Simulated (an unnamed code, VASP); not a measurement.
# HgF2 in two plane-wave programs, part 2 of 2

Wanted: the spread between two codes on one cell, functional and k mesh.  The cell comes out of the VASP series on this material, whose earlier steps may have relaxed, scaled or displaced it; both programs get it as it stands.

VASP 6.6.1 and the unnamed code.

So far. Step 4 (Side by side): The walks stopped with -0.04 GPa left in the unnamed code and -0.04 GPa in VASP; each walk ends within a tolerance, so the volume difference is uncertain by about these residues over the bulk modulus, most in soft cells.

### 5. The unnamed code: relaxation of cell and atoms, PBE

Level of this step: the unnamed code beside VASP: Kohn-Sham DFT, plane waves, PBE (unnamed code).

The relaxed volume is the usual yardstick between codes: its relative difference is about their pressure difference at one cell divided by the bulk modulus. The cell compared in this pair holds 45.08 Å³, against 42.72 Å³ for the pair before.

The cell comes out of the VASP series on this material, whose earlier steps may have relaxed, scaled or displaced it; both programs get it as it stands.

input.yaml reads:

```yaml
crystal:
  lattice:
    - [0.0, 2.8247837759, 2.8247837759]
    - [2.8247837759, 0.0, 2.8247837759]
    - [2.8247837759, 2.8247837759, 0.0]
  atoms:
    - { symbol: Hg, position: [0.0, 0.0, 0.0] }
    - { symbol: F, position: [0.75, 0.75, 0.75] }
    - { symbol: F, position: [0.25, 0.25, 0.25] }
hamiltonian:
  xc: pbe
  pseudopotentials: { kind: paw }
kpoints:
  mp_grid: { grid: [6, 6, 6] }
scf:
  occupations: { method: gaussian, width: 0.03 }
relax:
  f_tol: 0.01
  max_steps: 60
  cell: { stress_tol: 0.05 }
output:
  forces: true
  stress: true
```

Command:

```sh
$ dft run input.yaml --threads 4 --pin off --max-ram 9216MiB --backend cpu --events-out ev --progress --plain --runs-dir out
```

Numbers of over 12 decimals in the logs are rounded to 6 here.

What it wrote:

```text
[...]
Crystal: 3 atoms, lattice volume = 45.080 Å³
Basis set: ecut = 420 eV, 893 PW (Γ), exchange–correlation on 54×54×54 points (8 copies of the dense FFT grid, shifted against one another)
Bands: 21, of which v1, the nominal top of the filled ones, is band 17 counted from 1 (16 counted from 0)
Symmetry: 48 space group operations
[...]
k-points: 16 of 216
[...]
-0.000000      -0.000000      -0.017980
  P = ⅓ Tr σ = -0.0180 GPa (-0.180 kbar)
--- Relaxed structure (3 steps of the walk, 3 accepted, 1 SCFs on fresh bases) ---
[...]
cell:  # Å, volume = 44.9610 Å³
    - [0, 2.822292, 2.822292]
    - [2.822292, 0, 2.822292]
    - [2.822292, 2.822292, 0]
  atoms:
    - { symbol: Hg, position: [0, 0, 0] }
    - { symbol: F, position: [0.750000, 0.750000, 0.750000] }
    - { symbol: F, position: [0.25, 0.25, 0.25] }
[key lines of the parts left out:]
SCF converged after 6 iterations
Free energy (F): -15428.812533 eV
Fermi energy:    6.436463 eV
```

Elapsed: 1.8 s, on 4 threads of Arm Neoverse V2, shared host; peak memory 0.28 GiB; 4.2 s of CPU time.

### 6. VASP: relaxation of cell and atoms, PBE

The same cell, functional, mesh and smearing now go to VASP, with its own data sets and cutoff.

INCAR reads:

```
SYSTEM = HgF2
PREC = Accurate
ENCUT = 520
EDIFF = 1E-06
NELM = 100
ISMEAR = 0
SIGMA = 0.03
LREAL = .FALSE.
ALGO = Normal
GGA = PE
NBANDS = 19
LORBIT = 11
LWAVE = .FALSE.
LCHARG = .FALSE.
KPAR = 4
IBRION = 2
NSW = 50
ISIF = 3
EDIFFG = -0.006
```

POSCAR reads:

```
HgF2
1.0
    0.0000000000      2.8247837759      2.8247837759
    2.8247837759      0.0000000000      2.8247837759
    2.8247837759      2.8247837759      0.0000000000
Hg F
1 2
Direct
    0.0000000000      0.0000000000      0.0000000000
    0.7500000000      0.7500000000      0.7500000000
    0.2500000000      0.2500000000      0.2500000000
```

KPOINTS reads:

```
Automatic mesh
0
Gamma
6 6 6
0 0 0
```

Potentials, in the order of the species: Hg and F (PBE family, release 64).

Command:

```sh
$ mpirun -np 4 vasp_std
```

What it wrote:

```text
[banner, memory and clock lines left out]
running    4 mpi-ranks, on    1 nodes
[...]
LDA part: xc-table for (Slater+PW92), standard interpolation
 POSCAR, INCAR and KPOINTS ok, starting setup
[...]
entering main loop
       N       E                     dE             d eps       ncg     rms          rms(c)
DAV:   1     0.203887754255E+03    0.20389E+03   -0.15081E+04   608   0.135E+03
DAV:   2    -0.264228358293E+00   -0.20415E+03   -0.19628E+03   663   0.347E+02
DAV:   3    -0.979245877757E+01   -0.95282E+01   -0.94815E+01   665   0.792E+01
DAV:   4    -0.984270948047E+01   -0.50251E-01   -0.50246E-01   665   0.597E+00
[...]
DAV:  11    -0.797519665187E+01   -0.38608E-04   -0.83271E-05   659   0.127E-01    0.384E-02
DAV:  12    -0.797524412498E+01   -0.47473E-04   -0.39445E-05   620   0.667E-02    0.154E-02
DAV:  13    -0.797524503406E+01   -0.90908E-06   -0.75261E-06   644   0.259E-02
   1 F= -.79752450E+01 E0= -.79752450E+01  d E =-.797525E+01
[...]
DAV:   3    -0.797525751993E+01    0.91692E-04   -0.23569E-04   631   0.296E-01    0.731E-02
DAV:   4    -0.797524503348E+01    0.12486E-04   -0.32781E-05   650   0.613E-02    0.576E-02
DAV:   5    -0.797523914432E+01    0.58892E-05   -0.79480E-06   626   0.250E-02    0.459E-03
DAV:   6    -0.797523828967E+01    0.85464E-06   -0.13652E-06   333   0.249E-02
   2 F= -.79752383E+01 E0= -.79752383E+01  d E =0.674439E-05
 trial-energy change:    0.000007  1 .order   -0.000011   -0.000092    0.000069
 step:   0.4073(harm=  0.5710)  dis= 0.00000  next Energy=    -7.975262 (dE=-0.174E-04)
[...]
N       E                     dE             d eps       ncg     rms          rms(c)
DAV:   1    -0.797566815502E+01   -0.42901E-03   -0.82552E-03   638   0.953E-01    0.160E-01
DAV:   2    -0.797529305067E+01    0.37510E-03   -0.13497E-03   626   0.310E-01    0.303E-02
DAV:   3    -0.797525936765E+01    0.33683E-04   -0.81314E-05   631   0.175E-01    0.436E-02
DAV:   4    -0.797525567209E+01    0.36956E-05   -0.11541E-05   620   0.366E-02    0.342E-02
DAV:   5    -0.797525549361E+01    0.17848E-06   -0.27834E-06   614   0.149E-02
   3 F= -.79752555E+01 E0= -.79752555E+01  d E =-.104596E-04
[...]
reached required accuracy - stopping structural energy minimisation
```

Parts of OUTCAR (step 6):

```text
  Total        0.0050846      0.0050846      0.0050846      0.0000000      0.0000000      0.0000000
  in kB        0.1805558      0.1805558      0.1805558      0.0000000      0.0000000      0.0000000
  external PRESSURE =       0.1805558 kB  Pullay stress =       0.0000000 kB

 POSITION                                       TOTAL-FORCE (eV/Angst)
 -----------------------------------------------------------------------------------
      0.00000      0.00000      0.00000        -0.000000      0.000000      0.000000
      4.23839      4.23839      4.23839         0.000000      0.000000     -0.000000
      1.41280      1.41280      1.41280        -0.000000     -0.000000      0.000000
 -----------------------------------------------------------------------------------
    total drift:                                0.000000     -0.000000      0.000000

  FREE ENERGIE OF THE ION-ELECTRON SYSTEM (eV)
  ---------------------------------------------------
  free  energy   TOTEN  =        -7.9752554936 eV

  energy  without entropy=       -7.9752554936  energy(sigma->0) =       -7.97525549

[... 2 parts as in an earlier step ...]

[... 2 further parts left out ...]
[key lines of the parts left out:]
E-fermi :  -1.3414
```

### 7. Side by side

Compared:

```tsv
quantity	unnamed code	VASP	difference
volume (Å³)	44.96	45.12	-0.35 %
edge a after relaxation, in the typed setting (Å)	3.991	3.996	-0.12 %
```

The walks stopped with -0.02 GPa left in the unnamed code and 0.02 GPa in VASP; each walk ends within a tolerance, so the volume difference is uncertain by about these residues over the bulk modulus, most in soft cells.

### 8. What came out

| Quantity | Value |
| --- | --- |
| difference in volume (relaxation of cell and atoms, PBEsol) | -0.51 % |
| difference in volume (relaxation of cell and atoms, PBE) | -0.35 % |

What this shows: The difference in volume is -0.51 % (relaxation of cell and atoms, PBEsol), within the 1.2 % picked in this series as the mark of a large difference, as far as the stopping tolerances let one tell. Differences of this kind measure data sets and numerical settings, not the functional's error against experiment.

[Lines on the potential files, build, host, timing and source positions are cut from VASP's logs without a mark.]

[Logs are printed without paths, hosts, clocks, repeated set-up lines and the standing remarks that a program may print on its own settings, such as how far it seeks lower states.]

[Hosts, paths, dates, database ids (printed as entryN), source tags and the programs' standing remarks are cut or masked in the printed files.]
